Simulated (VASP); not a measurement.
Given:

```xyz
3
Lattice="0.0000 3.1608 3.1608 3.1608 0.0000 3.1608 3.1608 3.1608 0.0000" Properties=species:S:1:pos:R:3 pbc="T T T"
Mg     1.5804     1.5804     1.5804
Mg     4.7412     4.7412     4.7412
Si     0.0000     0.0000     0.0000
```

Calculation: PBEsol GGA, VASP's PBE PAW potentials (set 64) (plane waves; VASP). Settings: 530 eV cut-off, 6×6×6 Γ-centred mesh, Gaussian smearing of 0.050 eV, potentials Mg Si.

Problem. Give the elastic stiffness tensor with the ions relaxed (GPa, in the frame of the cell).

Solution. 
```tsv
	xx	yy	zz	yz	xz	xy
xx	117	26.7	26.7	0.0	0.0	0.0
yy	26.7	117	26.7	0.0	0.0	0.0
zz	26.7	26.7	117	0.0	0.0	0.0
yz	0.0	0.0	0.0	43.7	0.0	0.0
xz	0.0	0.0	0.0	0.0	43.7	0.0
xy	0.0	0.0	0.0	0.0	0.0	43.7
```

Problem. What does the run give for the Hill bulk modulus, Hill shear modulus, Young's modulus, Poisson's ratio?

Solution. 
```json
{
  "hill_bulk_modulus": "568 kbar",
  "hill_shear_modulus": "44.3 GPa",
  "Young's modulus": "106 GPa",
  "Poisson's ratio": "0.191"
}
```

Measured: C11 121 GPa (computed value off by -3.2 %), C12 22.0 GPa (computed value off by +21.3 %), C44 46.0 GPa (computed value off by -5.0 %), as given by M. Råsander et al., The Journal of Chemical Physics (2015), arXiv:1505.02379. The calculation is for a static lattice, while the measured C11, C12, C44 hold thermal and zero-point effects, which are part of the difference.

The compound is Mg2Si in the antifluorite structure. It was relaxed first.
